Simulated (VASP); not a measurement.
# Y2H2C (P-3m1) in VASP: notebook

The runs below take Y2H2C through single point, with PBEsol.

Program: VASP 6.6.1. These are calculated values, not measurements. Logs are shortened: lines on timing, memory, paths and dates and some standing lists are left out, and cuts for length are marked.

### 1 The cell of the first run

The structure is trigonal, space group P-3m1 (No. 164). The conventional cell has a = 3.509 Å, b = 3.509 Å, c = 5.757 Å, α = 90.00°, β = 90.00°, γ = 120.00°. Within 2.9 Å of Y (site symmetry 3m) lie 4 H at 2.19 to 2.24 Å and 3 C at 2.41 Å. Within 2.9 Å of H (site symmetry 3m) lie 4 Y at 2.19 to 2.24 Å and 3 H at 2.37 Å. C (site symmetry -3m) has 6 Y at 2.41 Å and 6 H at 3.04 Å within 3.2 Å.

### 2 Single point, PBEsol (strain -0.040 along x and y, -0.040 along z)

INCAR

```
  PREC = Accurate
  ENCUT = 520
  EDIFF = 1E-7
  ISMEAR = 0
  SIGMA = 0.15
  LREAL = False
  LASPH = True
  NELM = 60
  ALGO = Normal
  ISIF = 2
  LWAVE = False
  LCHARG = False
  GGA = PS
  NBANDS = 22
```

KPOINTS

```
regular mesh
0
Gamma
  18 18 8
```

POSCAR

```
Y2H2C
1.0
    3.5093749749      0.0000000000      0.0000000000
   -1.7546874874      3.0392078797      0.0000000000
    0.0000000000      0.0000000000      5.7574080000
Y H C
2 2 1
Direct
    0.3333333333      0.6666666667      0.2265000000
    0.6666666667      0.3333333333      0.7735000000
    0.3333333333      0.6666666667      0.6070000000
    0.6666666667      0.3333333333      0.3930000000
    0.0000000000      0.0000000000      0.0000000000
```

Potentials or basis: VASP PAW PBE potentials, release 64 (Y_sv, H, C).

Run with:

```sh
cat potpaw_PBE.64/Y_sv/POTCAR potpaw_PBE.64/H/POTCAR potpaw_PBE.64/C/POTCAR > POTCAR
mpirun -np 1 vasp_std > vasp.out
```

OUTCAR:

```text
PREC = Accurate
   ENCUT = 520
   EDIFF = 1E-7
   ISMEAR = 0
   LREAL = False
   LASPH = True
   NELM = 60
   ISIF = 2
   GGA = PS

 ion  position               nearest neighbor table
   1  0.333  0.667  0.227-   3 2.19   4 2.24   4 2.24   4 2.24   5 2.41   5 2.41   5 2.41   2 3.30
                             2 3.30   2 3.30   2 3.74   2 3.74   2 3.74
   2  0.667  0.333  0.773-   4 2.19   3 2.24   3 2.24   3 2.24   5 2.41   5 2.41   5 2.41   1 3.30
                             1 3.30   1 3.30   1 3.74   1 3.74   1 3.74
   3  0.333  0.667  0.607-   1 2.19   2 2.24   2 2.24   2 2.24
   4  0.667  0.333  0.393-   2 2.19   1 2.24   1 2.24   1 2.24
   5  0.000  0.000  0.000-   1 2.41   2 2.41   2 2.41   1 2.41   2 2.41   1 2.41

  LATTYP: Found a hexagonal cell.
 ALAT       =     3.5093749749
 C/A-ratio  =     1.6405793172

  Lattice vectors:

 A1 = (   3.5093749749,   0.0000000000,   0.0000000000)
 A2 = (  -1.7546874874,   3.0392078797,   0.0000000000)
 A3 = (   0.0000000000,   0.0000000000,   5.7574080000)

Analysis of symmetry for initial positions (statically):
=====================================================================
 Subroutine PRICEL returns:
 Original cell was already a primitive cell.

 Routine SETGRP: Setting up the symmetry group for a
 hexagonal supercell.

 Subroutine GETGRP returns: Found 12 space group operations
 (whereof 12 operations were pure point group operations)
 out of a pool of 24 trial point group operations.

The static configuration has the point symmetry D_3d.

Analysis of symmetry for dynamics (positions and initial velocities):
=====================================================================
 Subroutine PRICEL returns:
 Original cell was already a primitive cell.

 Routine SETGRP: Setting up the symmetry group for a
 hexagonal supercell.

 Subroutine GETGRP returns: Found 12 space group operations
 (whereof 12 operations were pure point group operations)
 out of a pool of 24 trial point group operations.

The dynamic configuration has the point symmetry D_3d.

 Subroutine INISYM returns: Found 12 space group operations
 (whereof 12 operations are pure point group operations),
 and found     1 'primitive' translations

----------------------------------------------------------------------------------------

                                     Primitive cell

  volume of cell :      61.4069

  direct lattice vectors                    reciprocal lattice vectors
     3.509374975  0.000000000  0.000000000     0.284951026  0.164516552  0.000000000
[... 95 lines left out ...]
   NSW    =      0    number of steps for IOM
   IBRION =     -1    ionic relax: 0-MD 1-quasi-New 2-CG
   NFREE  =      0    steps in history (QN), initial steepest desc. (CG)
   ISIF   =      2    stress and relaxation
   ISYM   =      2    0-nonsym 1-usesym 2-fastsym
   POTIM  = 0.5000    time-step for ionic-motion
   TEBEG  =    0.0;   TEEND  =   0.0 temperature during run
   PSTRESS=    0.0 pullay stress
   NELECT =      28.0000    total number of electrons
   NUPDOWN=      -1.0000    fix difference up-down
   EMIN   =  10.00;   EMAX   =-10.00  energy-range for DOS
   EFERMI =   0.00;   METHOD = LEGACY
   ISMEAR =     0;   SIGMA  =   0.15  broadening in eV -4-tet -1-fermi 0-gaus
   EFERMI_NEDOS =   21; number of points for ismear=-14 and -15
   IALGO  =     38    algorithm
   IMIX   =      4    mixing-type and parameters
     AMIX     =   0.40;   BMIX     =  1.00
     AMIX_MAG =   1.60;   BMIX_MAG =  1.00
  volume/ion in A,a.u.               =      12.28        82.88
  Fermi-wavevector in a.u.,A,eV,Ry     =   1.260052  2.381153 21.602390  1.587731
  Thomas-Fermi vector in A             =   2.393581
   LORBIT       =      0    0 simple, 1 ext, 2 COOP (PROOUT), +10 PAW based schemes
   GGA     = PS    functional components
   LHFCALC =     F    Hartree Fock is set to
   AEXX    =    0.0000 exact exchange contribution
   IVDW    =     0    specifies the selected vdW correction
   LEPSILON=     F    determine dielectric tensor
   LRPA    =     F    only Hartree local field effects (RPA)
 non-spin polarized calculation
 Gauss-broadening in eV      SIGMA  =   0.15
  energy-cutoff  :      520.00
  volume of cell :       61.41
 maximum number of plane-waves:      1689
 NGX is ok and might be reduce to    28
   NGX = 13   NGY = 13   NGZ = 21

 number of electron      28.0000000 magnetization

 Free energy of the ion-electron system (eV)
  ---------------------------------------------------
  ext. energy  EPLUGINS =         0.00000000
  ---------------------------------------------------
  free energy    TOTEN  =       -32.55746347 eV

  energy without entropy =      -32.55191779  energy(sigma->0) =      -32.55469063

 E-fermi :   3.3933     XC(G=0): -10.8581

 val. band max:        3.3878405044   @ k =   0.1111   0.0556   0.0000
 cond. band min:       3.4194328873   @ k =   0.3889   0.1111   0.0000
 fundamental gap:      0.0315923829
 Fermi energy:         3.3933051449

 k-point     1 :       0.0000    0.0000    0.0000
  band No.  band energies     occupation
      1     -37.2816      2.00000
      2     -37.1571      2.00000
      3     -17.9798      2.00000
      4     -17.1160      2.00000
      5     -17.1160      2.00000
      6     -17.0083      2.00000
[... 589 lines left out ...]
     21      10.2407      0.00000
     22      10.8457      0.00000

 [... further k-points ...]

------------------------ aborting loop because EDIFF is reached ----------------------------------------

  FORCE on cell =-STRESS in cart. coord.  units (eV):
  Direction    XX          YY          ZZ          XY          YZ          ZX
  --------------------------------------------------------------------------------------
  -------------------------------------------------------------------------------------
  Total        4.9175184      4.9175184      4.9538554      0.0000000      0.0000000     -0.0000000
  in kB      128.3037618    128.3037618    129.2518352      0.0000000      0.0000000     -0.0000000
  external PRESSURE =     128.6197863 kB  Pullay stress =       0.0000000 kB

 VOLUME and BASIS-vectors are now :
 -----------------------------------------------------------------------------
  energy-cutoff  :      520.00
  volume of cell :       61.41
      direct lattice vectors                 reciprocal lattice vectors
     3.509374975  0.000000000  0.000000000     0.284951026  0.164516552  0.000000000
    -1.754687487  3.039207880  0.000000000     0.000000000  0.329033103  0.000000000
     0.000000000  0.000000000  5.757408000     0.000000000  0.000000000  0.173689271

 POSITION                                       TOTAL-FORCE (eV/Angst)
 -----------------------------------------------------------------------------------
     -0.00000      2.02614      1.30405        -0.000000      0.000000      0.603622
      1.75469      1.01307      4.45336         0.000000     -0.000000     -0.603622
     -0.00000      2.02614      3.49475         0.000000     -0.000000      0.110116
      1.75469      1.01307      2.26266        -0.000000      0.000000     -0.110116
      0.00000      0.00000      0.00000        -0.000000      0.000000      0.000000
 -----------------------------------------------------------------------------------
    total drift:                                0.000000     -0.000000      0.000000

  FREE ENERGIE OF THE ION-ELECTRON SYSTEM (eV)
  ---------------------------------------------------
  free  energy   TOTEN  =       -32.5574634708 eV

  energy  without entropy=      -32.5519177853  energy(sigma->0) =      -32.55469063
```

OSZICAR:

```text
N       E                     dE             d eps       ncg     rms          rms(c)
DAV:   1     0.111276575614E+03    0.11128E+03   -0.14207E+04 11704   0.125E+03
DAV:   2    -0.279214091851E+02   -0.13920E+03   -0.13329E+03 14624   0.281E+02
DAV:   3    -0.377291167854E+02   -0.98077E+01   -0.97550E+01 19208   0.531E+01
DAV:   4    -0.381385963513E+02   -0.40948E+00   -0.40912E+00 16098   0.971E+00
DAV:   5    -0.381448433954E+02   -0.62470E-02   -0.62468E-02 16716   0.113E+00    0.552E+01
DAV:   6    -0.328213245094E+02    0.53235E+01   -0.29195E+01 13446   0.230E+01    0.421E+01
DAV:   7    -0.326211917478E+02    0.20013E+00   -0.35263E+00 13934   0.807E+00    0.232E+01
DAV:   8    -0.325908905581E+02    0.30301E-01   -0.82016E-01 17654   0.434E+00    0.570E+00
DAV:   9    -0.325584869697E+02    0.32404E-01   -0.13191E-01 15306   0.186E+00    0.213E+00
DAV:  10    -0.325578663389E+02    0.62063E-03   -0.23527E-02 16516   0.882E-01    0.589E-01
DAV:  11    -0.325575548905E+02    0.31145E-03   -0.45246E-03 14430   0.350E-01    0.193E-01
DAV:  12    -0.325574647919E+02    0.90099E-04   -0.69220E-04 15154   0.141E-01    0.256E-02
DAV:  13    -0.325574643836E+02    0.40826E-06   -0.65585E-05 16754   0.438E-02    0.335E-02
DAV:  14    -0.325574639161E+02    0.46748E-06   -0.44369E-06 14536   0.138E-02    0.181E-02
DAV:  15    -0.325574636192E+02    0.29694E-06   -0.61860E-07 14632   0.486E-03    0.402E-03
DAV:  16    -0.325574634245E+02    0.19470E-06   -0.31726E-07 12288   0.315E-03    0.205E-03
DAV:  17    -0.325574634708E+02   -0.46272E-07   -0.27696E-08  9008   0.101E-03
   1 F= -.32557463E+02 E0= -.32554691E+02  d E =-.554569E-02
```

stdout:

```text
POSCAR found type information on POSCAR Y H C
 POSCAR found :  3 types and       5 ions
 scaLAPACK will be used
 -----------------------------------------------------------------------------
|                                                                             |
|                                                                             |
|     You enforced a specific xc type in the INCAR file but a different       |
|     I HOPE YOU KNOW WHAT YOU ARE DOING!                                     |
|                                                                             |
 -----------------------------------------------------------------------------

 LDA part: xc-table for (Slater+PW92), standard interpolation
 POSCAR, INCAR and KPOINTS ok, starting setup
 FFT: planning ... GRIDC
 FFT: planning ... GRID_SOFT
 FFT: planning ... GRID
 WAVECAR not read
 entering main loop
```

It took 3 min on 1 thread of Intel Xeon 6975P-C (Granite Rapids), shared host; peak memory 0.48 GiB.

What came out:

```yaml
Free_energy: -32.5575 eV
Pressure: 12.9 GPa
Largest_force: 0.604 eV/Å
Band_gap_on_the_k_mesh: zero (bands 14 and 15 overlap by 1.33 eV)
```

Forces in eV/Å, atoms in the order of the input:
```
Y    0.000  0.000  0.604
Y    0.000  0.000 -0.604
H    0.000  0.000  0.110
H    0.000  0.000 -0.110
C    0.000  0.000  0.000
```

Caveat: the cell differs from its parent crystal (strain -0.040 along x and y, -0.040 along z); the cell stands under pressure; the PAW data sets were made with another functional, which shifts forces and pressure a little.

[end of part 1 of 3]

The gap in the log of VASP goes by the Fermi energy; the results here count the filled bands.